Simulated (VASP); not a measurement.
# Co3SiSb2: accuracy against cost in the PAW data sets and plane-wave cutoff, part 2 of 4

A convergence test on Co3SiSb2: the PAW data sets and plane-wave cutoff. The atoms are off their equilibrium sites, so that forces can be compared too. The series runs use LDA, on a cell relaxed with PBE. The cell is invented: it takes the structure of a Materials Project entry for Y2Co3Si (space group 166 there), with some of its atoms replaced by other elements, volume scaled by an estimate. It may not be a known or stable phase. Left out of this account: 1 further run (self-consistent run: it ended just at its time limit, and its output was not read).

VASP 6.6.1, plane waves and PAW; the level of theory is named at each step.

Still holding for the runs below: The k-mesh is coarse for a metal.

So far. Step 2 (Relaxation of the start cell): It ends with a largest force of 0.002 eV/Å and a pressure of 0.00 GPa. The relaxed cell has a = 5.240, c = 11.164 Å (conventional setting).

## 3. Second relaxation

Level of this step: PBE, spin-polarised from a ferromagnetic start; plane waves and PAW (Sb, Co, Si); invented cell (VASP).

The basis stayed that of the start cell while the cell moved. A rerun from the cell reached resets it; the error of the finite cutoff stays. The mesh changes with the cell too.

INCAR reads:

```
SYSTEM = Co3SiSb2
PREC = Accurate
ENCUT = 400
EDIFF = 1E-06
NELM = 100
ISMEAR = -1
SIGMA = 0.05
LREAL = .FALSE.
ALGO = Normal
GGA = PE
ISPIN = 2
MAGMOM = 0 0 2 2 2 0
LMAXMIX = 4
LORBIT = 11
LWAVE = .FALSE.
LCHARG = .FALSE.
KPAR = 2
IBRION = 2
NSW = 60
ISIF = 3
EDIFFG = -0.01
```

POSCAR reads:

```
Co3SiSb2
1.0
    2.6199700807      1.5126403034      3.7213104570
   -2.6199700807      1.5126403034      3.7213104570
    0.0000000000     -3.0252806067      3.7213104570
Sb Co Si
2 3 1
Direct
    0.6330277382      0.6330277382      0.6330277382
    0.3669722618      0.3669722618      0.3669722618
    0.0000000000      0.5000000000      0.0000000000
    0.5000000000      0.0000000000      0.0000000000
    0.0000000000      0.0000000000      0.5000000000
    0.0000000000      0.0000000000      0.0000000000
```

KPOINTS reads:

```
Automatic mesh
0
Gamma
5 5 5
0 0 0
```

The projector-augmented-wave data sets are Sb, Co and Si (PBE family, release 64).

Run with:

```
> mpirun -np 2 vasp_std
```

Log:

```text
[... set-up lines as in an earlier step ...]
 entering main loop
       N       E                     dE             d eps       ncg     rms          rms(c)
DAV:   1     0.232839711478E+03    0.23284E+03   -0.14094E+04  2052   0.127E+03
DAV:   2    -0.206070314359E+02   -0.25345E+03   -0.24607E+03  2058   0.313E+02
DAV:   3    -0.358620483049E+02   -0.15255E+02   -0.14470E+02  2441   0.895E+01
DAV:   4    -0.364956919445E+02   -0.63364E+00   -0.62366E+00  2520   0.169E+01
DAV:   5    -0.365203734456E+02   -0.24682E-01   -0.24635E-01  2566   0.325E+00    0.184E+01
DAV:   6    -0.442678239934E+02   -0.77475E+01   -0.80403E+01  2734   0.118E+02    0.309E+01
DAV:   7    -0.338067141088E+02    0.10461E+02   -0.41691E+01  2507   0.858E+01    0.641E+00
DAV:   8    -0.340043067334E+02   -0.19759E+00   -0.36482E+00  2548   0.109E+01    0.277E+00
DAV:   9    -0.339733211580E+02    0.30986E-01   -0.27493E-01  2707   0.579E+00    0.146E+00
DAV:  10    -0.339812798710E+02   -0.79587E-02   -0.19292E-02  3130   0.119E+00    0.141E+00
DAV:  11    -0.339942379109E+02   -0.12958E-01   -0.24790E-02  3044   0.172E+00    0.969E-01
DAV:  12    -0.340083094784E+02   -0.14072E-01   -0.55285E-02  3133   0.243E+00    0.420E-01
DAV:  13    -0.340095843557E+02   -0.12749E-02   -0.66255E-03  3063   0.689E-01    0.139E-01
DAV:  14    -0.340100349365E+02   -0.45058E-03   -0.96947E-04  2983   0.322E-01    0.119E-01
DAV:  15    -0.340101291742E+02   -0.94238E-04   -0.13817E-04  3107   0.102E-01    0.858E-02
DAV:  16    -0.340102476646E+02   -0.11849E-03   -0.47862E-04  3073   0.227E-01    0.459E-02
DAV:  17    -0.340102520358E+02   -0.43712E-05   -0.32104E-05  2608   0.450E-02    0.235E-02
DAV:  18    -0.340102620143E+02   -0.99785E-05   -0.60683E-05  3041   0.835E-02    0.753E-03
DAV:  19    -0.340102625487E+02   -0.53444E-06   -0.44820E-06  1928   0.163E-02
   1 F= -.34010263E+02 E0= -.33987976E+02  d E =-.340103E+02  mag=    -0.0005
 curvature:   0.00 expect dE= 0.000E+00 dE for cont linesearch  0.000E+00
 trial: gam= 0.00000 g(F)=  0.756E-06 g(S)=  0.196E-03 ort = 0.000E+00 (trialstep = 0.100E+01)
 search vector abs. value=  0.196E-03
 bond charge predicted
       N       E                     dE             d eps       ncg     rms          rms(c)
DAV:   1    -0.340127693868E+02   -0.25074E-02   -0.32047E-02  2173   0.222E+00    0.456E-01
DAV:   2    -0.340201549778E+02   -0.73856E-02   -0.75445E-02  2754   0.349E+00    0.795E-01
DAV:   3    -0.340103018824E+02    0.98531E-02   -0.37898E-02  2716   0.254E+00    0.816E-02
DAV:   4    -0.340103084235E+02   -0.65412E-05   -0.11658E-03  2142   0.184E-01    0.458E-02
DAV:   5    -0.340102832544E+02    0.25169E-04   -0.72152E-05  3007   0.993E-02    0.200E-02
DAV:   6    -0.340102811665E+02    0.20879E-05   -0.41903E-06  2161   0.138E-02    0.111E-02
DAV:   7    -0.340102796046E+02    0.15620E-05   -0.25149E-06  1318   0.157E-02    0.794E-04
DAV:   8    -0.340102795657E+02    0.38853E-07   -0.74252E-07  1077   0.716E-03
   2 F= -.34010280E+02 E0= -.33988133E+02  d E =-.170170E-04  mag=    -0.0000
 trial-energy change:   -0.000017  1 .order   -0.000014   -0.000196    0.000168
 step:   0.5396(harm=  0.5396)  dis= 0.00007  next Energy=   -34.010316 (dE=-0.530E-04)
 bond charge predicted
       N       E                     dE             d eps       ncg     rms          rms(c)
DAV:   1    -0.340108579618E+02   -0.57836E-03   -0.68457E-03  2173   0.103E+00    0.211E-01
DAV:   2    -0.340124407741E+02   -0.15828E-02   -0.16381E-02  2776   0.162E+00    0.368E-01
DAV:   3    -0.340103258529E+02    0.21149E-02   -0.81718E-03  2732   0.117E+00    0.371E-02
DAV:   4    -0.340103227080E+02    0.31449E-05   -0.24048E-04  2133   0.842E-02    0.207E-02
DAV:   5    -0.340103173859E+02    0.53221E-05   -0.15676E-05  2879   0.459E-02    0.866E-03
DAV:   6    -0.340103170998E+02    0.28616E-06   -0.85877E-07  1116   0.702E-03
   3 F= -.34010317E+02 E0= -.33988108E+02  d E =-.545511E-04  mag=    -0.0000
 curvature:  -0.27 expect dE=-0.213E-04 dE for cont linesearch -0.195E-04
 trial: gam= 0.00000 g(F)=  0.101E-05 g(S)=  0.779E-04 ort =-0.119E-03 (trialstep = 0.908E+00)
 search vector abs. value=  0.789E-04
 reached required accuracy - stopping structural energy minimisation
```

The job ended after 55 s (2 MPI ranks of Intel Xeon 6975P-C (Granite Rapids), shared host; peak memory 0.45 GiB).

OUTCAR, selected parts (step 3):

```text
  LATTYP: Found a trigonal (rhomboedric) cell.
 ALAT       =     4.7958810899
 COS(alpha) =     0.4031216228

The static configuration has the point symmetry D_3d.

 Found     19 irreducible k-points:

   k-points           NKPTS =     19   k-points in BZ     NKDIM =     19   number of bands    NBANDS=     27

   dimension x,y,z NGX =    32 NGY =   32 NGZ =   32
   dimension x,y,z NGXF=    64 NGYF=   64 NGZF=   64

   ENCUT  =  400.0 eV  29.40 Ry    5.42 a.u.   7.82  7.82  7.82*2*pi/ulx,y,z

   NELECT =      41.0000    total number of electrons

 E-fermi :  11.1603

 spin component 1
 k-point     1 :       0.0000    0.0000    0.0000
  band No.  band energies     occupation
    ...
     17      10.5235      1.00000
     18      10.6311      0.99997
     19      10.6880      0.99992
     20      10.6880      0.99992
     21      11.0993      0.77185
     22      11.5359      0.00055
     23      12.0842      0.00000
     24      12.0842      0.00000
     25      12.6694      0.00000
     26      12.6694      0.00000
    ...

 k-point     2 :       0.2000   -0.0000    0.0000
  band No.  band energies     occupation
    ...
     18      10.6065      0.99998
     19      10.6933      0.99991
     20      10.8441      0.99821
     21      11.1088      0.73682
     22      11.1253      0.66820
     23      11.7820      0.00000
     24      11.8774      0.00000
     25      12.7378      0.00000
     26      13.0031      0.00000
     27      14.1918      0.00000

 k-point     3 :       0.4000   -0.0000    0.0000
  band No.  band energies     occupation
    ...
     17      10.5523      0.99999
     18      10.6809      0.99993
     19      10.7781      0.99952
     20      10.7915      0.99937
     21      10.9450      0.98670
     22      11.4807      0.00164
     23      11.8320      0.00000
     24      12.1397      0.00000
     25      13.2296      0.00000
     26      13.4904      0.00000
    ...

 k-point     4 :       0.2000    0.2000    0.0000
  band No.  band energies     occupation
    ...
     17      10.4070      1.00000
     18      10.5515      0.99999
     19      10.6324      0.99997
     20      10.8014      0.99924
     21      10.9621      0.98138
     22      11.3268      0.03455
     23      11.9119      0.00000
     24      11.9523      0.00000
     25      13.4674      0.00000
     26      13.9620      0.00000
    ...

  Total        0.0573641      0.0573641      0.0557093      0.0000000      0.0000000     -0.0000000
  in kB        1.0398445      1.0398444      1.0098483      0.0000000      0.0000000     -0.0000000
  external PRESSURE =       1.0298457 kB  Pullay stress =       0.0000000 kB

  energy-cutoff  :      400.00
  volume of cell :       88.39
      direct lattice vectors                 reciprocal lattice vectors
     2.619130850  1.512155774  3.719439707     0.190903024  0.110217922  0.089619233
    -2.619130850  1.512155774  3.719439707    -0.190903024  0.110217922  0.089619233
     0.000000000 -3.024311547  3.719439707     0.000000000 -0.220435843  0.089619233

 POSITION                                       TOTAL-FORCE (eV/Angst)
 -----------------------------------------------------------------------------------
      0.00000      0.00000      7.06345        -0.000000     -0.000000     -0.003241
      0.00000      0.00000      4.09487         0.000000      0.000000      0.003241
     -1.30957      0.75608      1.85972        -0.000000      0.000000     -0.000000
      1.30957      0.75608      1.85972         0.000000     -0.000000     -0.000000
      0.00000     -1.51216      1.85972        -0.000000     -0.000000     -0.000000
      0.00000     -0.00000      0.00000         0.000000      0.000000     -0.000000
 -----------------------------------------------------------------------------------
    total drift:                               -0.000000      0.000000     -0.000000

  FREE ENERGIE OF THE ION-ELECTRON SYSTEM (eV)
  ---------------------------------------------------
  free  energy   TOTEN  =       -34.0103170998 eV

  energy  without entropy=      -33.9658990279  energy(sigma->0) =      -33.98810806

 total charge
# of ion       s       p       d       tot
------------------------------------------
    1        1.204   1.093   0.095   2.393
    2        1.204   1.093   0.095   2.393
    3        0.398   0.415   7.469   8.282
    4        0.398   0.415   7.469   8.282
    5        0.398   0.415   7.469   8.282
    6        0.761   0.849   0.000   1.609
--------------------------------------------------
tot          4.364   4.280  22.597  31.241

 magnetization (x)
# of ion       s       p       d       tot
------------------------------------------
    1       -0.000   0.000   0.000  -0.000
    2       -0.000   0.000   0.000  -0.000
    3       -0.000  -0.000  -0.000  -0.000
    4       -0.000  -0.000  -0.000  -0.000
    5       -0.000  -0.000  -0.000  -0.000
    6        0.000   0.000   0.000   0.000
--------------------------------------------------
tot         -0.000   0.000  -0.000  -0.000

[... 2 parts as in an earlier step ...]

[... 6 further parts left out ...]
```

CONTCAR:

```
Co3SiSb2
   1.00000000000000
     2.6191308503974668    1.5121557736818907    3.7194397073469792
    -2.6191308503974668    1.5121557736818907    3.7194397073469792
     0.0000000000000000   -3.0243115472638635    3.7194397073469996
  Sb              Co              Si
     2     3     1
Direct
     0.6330212158355518    0.6330212158355518    0.6330212158355518
     0.3669787841644482    0.3669787841644482    0.3669787841644482
     0.0000000000000000    0.5000000000000000    0.0000000000000000
     0.5000000000000000    0.0000000000000000    0.0000000000000000
     0.0000000000000000    0.0000000000000000    0.5000000000000000
     0.0000000000000000    0.0000000000000000    0.0000000000000000
```

Little changed from the start: no atom moved by 0.005 Å and no cell edge by 0.1 %.

Numbers from this step:

- irreducible k-points: 19
- free energy (TOTEN): -34.01 eV
- energy at zero smearing: -33.99 eV
- Fermi energy: 11.16 eV
- pressure: 0.1030 GPa
- SCF cycles over all ionic steps: 33

It ends with a largest force of 0.003 eV/Å and a pressure of 0.10 GPa. The volume moved by only 0.11 %, so the volume is settled.

## 4. PAW data sets: minimal 64: Sb Co Si

This step: LDA, spin-polarised from a ferromagnetic start; plane waves and PAW (Sb, Co, Si); invented cell (VASP 6.6.1).

Data sets differ in which electrons are valence and how hard the partial waves are. LDA, the lowest rung, knows the local density alone.

Edit INCAR of step 3 so:

```diff
@@ -9,3 +9,3 @@
 ALGO = Normal
-GGA = PE
+GGA = CA
 ISPIN = 2
@@ -17,5 +17,2 @@
 KPAR = 2
-IBRION = 2
-NSW = 60
-ISIF = 3
-EDIFFG = -0.01
+ISIF = 2
```

POSCAR reads:

```
Co3SiSb2
1.0
    2.6191308504      1.5121557737      3.7194397073
   -2.6191308504      1.5121557737      3.7194397073
    0.0000000000     -3.0243115473      3.7194397073
Sb Co Si
2 3 1
Direct
    0.6467680000      0.6228300000      0.6372960000
    0.3711970000      0.3501030000      0.3809980000
   -0.0061760000      0.4981570000      0.0010910000
    0.5098430000      0.0042610000     -0.0073930000
    0.0071560000     -0.0030960000      0.4947410000
    0.0069740000     -0.0030540000     -0.0017450000
```

KPOINTS is that of step 3.

The structure was displaced a little from the last result, to break its symmetry.

Run with:

```
> mpirun -np 2 vasp_std
```

Log:

```text
[banner, memory and clock lines left out]
running    2 mpi-ranks, on    1 nodes
 distrk:  each k-point on    1 cores,    2 groups
 distr:  one band on    1 cores,    1 groups

 POSCAR found type information on POSCAR SbCoSi
 POSCAR found :  3 types and       6 ions
|                                                                             |
|               ----> ADVICE to this user running VASP <----                  |
|                                                                             |
|     You enforced a specific xc type in the INCAR file but a different       |
|     [... a line on the potential file left out ...]
|     I HOPE YOU KNOW WHAT YOU ARE DOING!                                     |
|                                                                             |

 LDA part: xc-table for (Slater(with rela. corr.)+CA(PZ))
 , standard interpolation
 POSCAR, INCAR and KPOINTS ok, starting setup
 FFT: planning ... GRIDC
 FFT: planning ... GRID_SOFT
 FFT: planning ... GRID
 WAVECAR not read
 entering main loop
       N       E                     dE             d eps       ncg     rms          rms(c)
DAV:   1     0.228765564752E+03    0.22877E+03   -0.14025E+04  6804   0.126E+03
DAV:   2    -0.263094159204E+02   -0.25507E+03   -0.24760E+03  6819   0.313E+02
DAV:   3    -0.417946640934E+02   -0.15485E+02   -0.14672E+02  8240   0.899E+01
DAV:   4    -0.424432949801E+02   -0.64863E+00   -0.63975E+00  8705   0.171E+01
DAV:   5    -0.424641113465E+02   -0.20816E-01   -0.20787E-01  8826   0.300E+00    0.193E+01
DAV:   6    -0.512303918974E+02   -0.87663E+01   -0.92911E+01  9018   0.126E+02    0.315E+01
DAV:   7    -0.393637373426E+02    0.11867E+02   -0.46431E+01  8333   0.916E+01    0.635E+00
DAV:   8    -0.396075575868E+02   -0.24382E+00   -0.42472E+00  9242   0.136E+01    0.430E+00
DAV:   9    -0.401905260365E+02   -0.58297E+00   -0.48451E+00 10059   0.296E+01    0.113E+01
DAV:  10    -0.396406329551E+02    0.54989E+00   -0.39818E+00  9985   0.228E+01    0.443E+00
DAV:  11    -0.395639100265E+02    0.76723E-01   -0.55970E-01 10365   0.934E+00    0.160E+00
DAV:  12    -0.395706111701E+02   -0.67011E-02   -0.31697E-02  9207   0.193E+00    0.109E+00
DAV:  13    -0.395732275714E+02   -0.26164E-02   -0.20490E-02 10404   0.150E+00    0.294E-01
DAV:  14    -0.395731436195E+02    0.83952E-04   -0.24969E-03 10227   0.584E-01    0.886E-02
DAV:  15    -0.395731986760E+02   -0.55056E-04   -0.22375E-04  8471   0.170E-01    0.451E-02
DAV:  16    -0.395731979386E+02    0.73735E-06   -0.35822E-05 10240   0.654E-02    0.317E-02
DAV:  17    -0.395732022003E+02   -0.42617E-05   -0.19859E-05  9005   0.487E-02    0.105E-02
DAV:  18    -0.395732029862E+02   -0.78593E-06   -0.34023E-06  4553   0.199E-02
   1 F= -.39573203E+02 E0= -.39550654E+02  d E =-.450977E-01  mag=     0.0010
```

The job ended after 76 s (2 MPI ranks; peak memory 0.54 GiB).

OUTCAR, selected parts (step 4):

```text
  LATTYP: Found a trigonal (rhomboedric) cell.
 ALAT       =     4.7938182310
 COS(alpha) =     0.4029904718

 Subroutine GETGRP returns: Found  1 space group operations
 (whereof  1 operations were pure point group operations)

The static configuration has the point symmetry C_1 .

 Found     63 irreducible k-points:

   k-points           NKPTS =     63   k-points in BZ     NKDIM =     63   number of bands    NBANDS=     27

   NELECT =      41.0000    total number of electrons

 E-fermi :  10.8268

 spin component 1
 k-point     1 :       0.0000    0.0000    0.0000
  band No.  band energies     occupation
    ...
     17      10.1823      1.00000
     18      10.2949      0.99998
     19      10.3568      0.99992
     20      10.3613      0.99991
     21      10.7564      0.80335
     22      11.1928      0.00066
     23      11.7033      0.00000
     24      11.7830      0.00000
     25      12.2927      0.00000
     26      12.4526      0.00000
    ...

 k-point     2 :       0.2000   -0.0000   -0.0000
  band No.  band energies     occupation
    ...
     18      10.2865      0.99998
     19      10.3593      0.99991
     20      10.5067      0.99834
     21      10.7751      0.73735
     22      10.8190      0.53895
     23      11.4353      0.00001
     24      11.5808      0.00000
     25      12.4078      0.00000
     26      12.7358      0.00000
     27      13.9240      0.00000

 k-point     3 :      -0.0000    0.2000   -0.0000
  band No.  band energies     occupation
    ...
     17      10.2236      0.99999
     18      10.2762      0.99998
     19      10.3578      0.99992
     20      10.5016      0.99850
     21      10.7720      0.74941
     22      10.8321      0.47321
     23      11.4424      0.00000
     24      11.5716      0.00000
     25      12.4091      0.00000
     26      12.7303      0.00000
    ...

 k-point     4 :       0.0000    0.0000    0.2000
  band No.  band energies     occupation
    ...
     18      10.2897      0.99998
     19      10.3727      0.99989
     20      10.5032      0.99845
     21      10.7723      0.74835
     22      10.8077      0.59415
     23      11.4779      0.00000
     24      11.5466      0.00000
     25      12.4093      0.00000
     26      12.6987      0.00000
     27      13.9815      0.00000

  Total       -4.1164056     -4.5747197     -5.3448387     -0.0179190      0.4265745      0.1438569
  in kB      -74.6184522    -82.9263535    -96.8863702     -0.3248194      7.7325537      2.6077072
  external PRESSURE =     -84.8103920 kB  Pullay stress =       0.0000000 kB

 POSITION                                       TOTAL-FORCE (eV/Angst)
 -----------------------------------------------------------------------------------
      0.06270     -0.00755      7.09258        -0.095945     -0.119549     -0.033540
      0.05525     -0.06154      4.09993        -0.003739      0.255917     -0.034801
      1.29822      2.25281      5.55339         0.047851     -0.091217      0.156406
      1.32419     -2.22455      5.60412        -0.215360      0.100369     -0.043313
     -2.59228      0.02204      5.57470         0.129017     -0.056163      0.002005
     -2.59287     -1.50095      7.44697         0.138175     -0.089356     -0.046756
 -----------------------------------------------------------------------------------
    total drift:                                0.000130     -0.000030     -0.000101

  FREE ENERGIE OF THE ION-ELECTRON SYSTEM (eV)
  ---------------------------------------------------
  free  energy   TOTEN  =       -39.5732029862 eV

  energy  without entropy=      -39.5281052984  energy(sigma->0) =      -39.55065414

 total charge
# of ion       s       p       d       tot
------------------------------------------
    1        1.219   1.111   0.093   2.422
    2        1.221   1.104   0.091   2.416
    3        0.400   0.414   7.490   8.303
    4        0.399   0.413   7.488   8.300
    5        0.401   0.418   7.491   8.310
    6        0.761   0.844   0.000   1.604
--------------------------------------------------
tot          4.400   4.303  22.653  31.356

 magnetization (x)
# of ion       s       p       d       tot
------------------------------------------
    1        0.000  -0.000  -0.000  -0.000
    2        0.000  -0.000  -0.000   0.000
    3        0.000   0.000   0.002   0.002
    4        0.000   0.000   0.001   0.001
    5       -0.000  -0.000  -0.001  -0.001
    6       -0.000  -0.000   0.000  -0.000
--------------------------------------------------
tot          0.000  -0.000   0.002   0.002

[... 3 parts as in an earlier step ...]

[... 11 further parts left out ...]
```

The PAW data sets were made with PBE, though LDA sets exist; this is a small mismatch.

This step gave:

```
SCF cycles                                        : 18
irreducible k-points                              : 63
symmetry operations                               : 1
free energy (TOTEN)                               : -39.57 eV
energy at zero smearing                           : -39.55 eV
Fermi energy                                      : 10.83 eV
pressure                                          : -8.481 GPa
moment of the cell, from the last line of the log : 0 μB
```

The series starts at -6.5918 eV an atom and -8.48 GPa, after 18 cycles in 76 s.

[end of part 2 of 4]

[Lines on the potential files, build, host, timing and source positions are cut from VASP's logs without a mark.]

[Logs are printed without paths, hosts, clocks, repeated set-up lines and the standing remarks that a program may print on its own settings, such as how far it seeks lower states.]

[Hosts, paths, dates, database ids (printed as entryN), source tags and the programs' standing remarks are cut or masked in the printed files.]

[A measured line is paired with the nearest computed mode of its activity, which favours agreement.]

[In band tables of VASP the shares of atoms and orbitals are scaled to a sum of 1 inside the atoms' spheres.]
